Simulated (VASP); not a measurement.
# MnI2 in VASP: the effect of field v per ang

Slab: MnI2, a slab with vacuum.

```xyz
6
Lattice="4.1600 0.0000 0.0000 -2.0800 3.6027 0.0000 0.0000 0.0000 25.2300" Properties=species:S:1:pos:R:3 pbc="T T T"
I     2.0800    1.2009    7.5000
I     0.0000    2.4018   10.9100
I     2.0800    1.2009   14.3200
I     0.0000    2.4018   17.7300
Mn    0.0000    0.0000    9.2050
Mn    0.0000    0.0000   16.0250
```

Alike in all runs:

- Program: VASP 6.6.1
- Task: work function
- Functional: PBE
- Potentials or basis: VASP PAW PBE potentials, release 64 (I, Mn_pv)
- Cutoff: 520 eV
- k mesh: 7 × 7 × 1
- Occupations: fermi-dirac, width 0.05 eV
- Spin: collinear spin, ferromagnetic start
- Starting moments: [0.0, 0.0, 0.0, 0.0, 4.0, 4.0] μB

One run gave: gap on the mesh 1.19 eV; largest force 0.38 eV/Å. Which field v per ang did it use?
A. -0.1
B. -0.3
C. 0
D. 0.3
E. 0.1

C.

```tsv
field v per ang	gap on the mesh (eV)	largest force (eV/Å)
-0.3	0.80	0.43
-0.1	1.08	0.40
0	1.19	0.38
0.1	1.08	0.40
0.3	0.80	0.43
```

Caveats: spin-orbit coupling is left out, which moves the levels of the heavy elements; the cell's inner coordinates are idealised or old, which leaves forces on the atoms.

A k mesh can miss the band edges.

Time and hardware: 5 timed runs behind this took 7 to 17 min of wall time each (median 8.1 min), on one MPI rank of Intel Xeon 6975P-C (Granite Rapids). Launch command: `mpirun -np 1 vasp_std > vasp.out`. The hosts were shared with other jobs, which can slow a run.
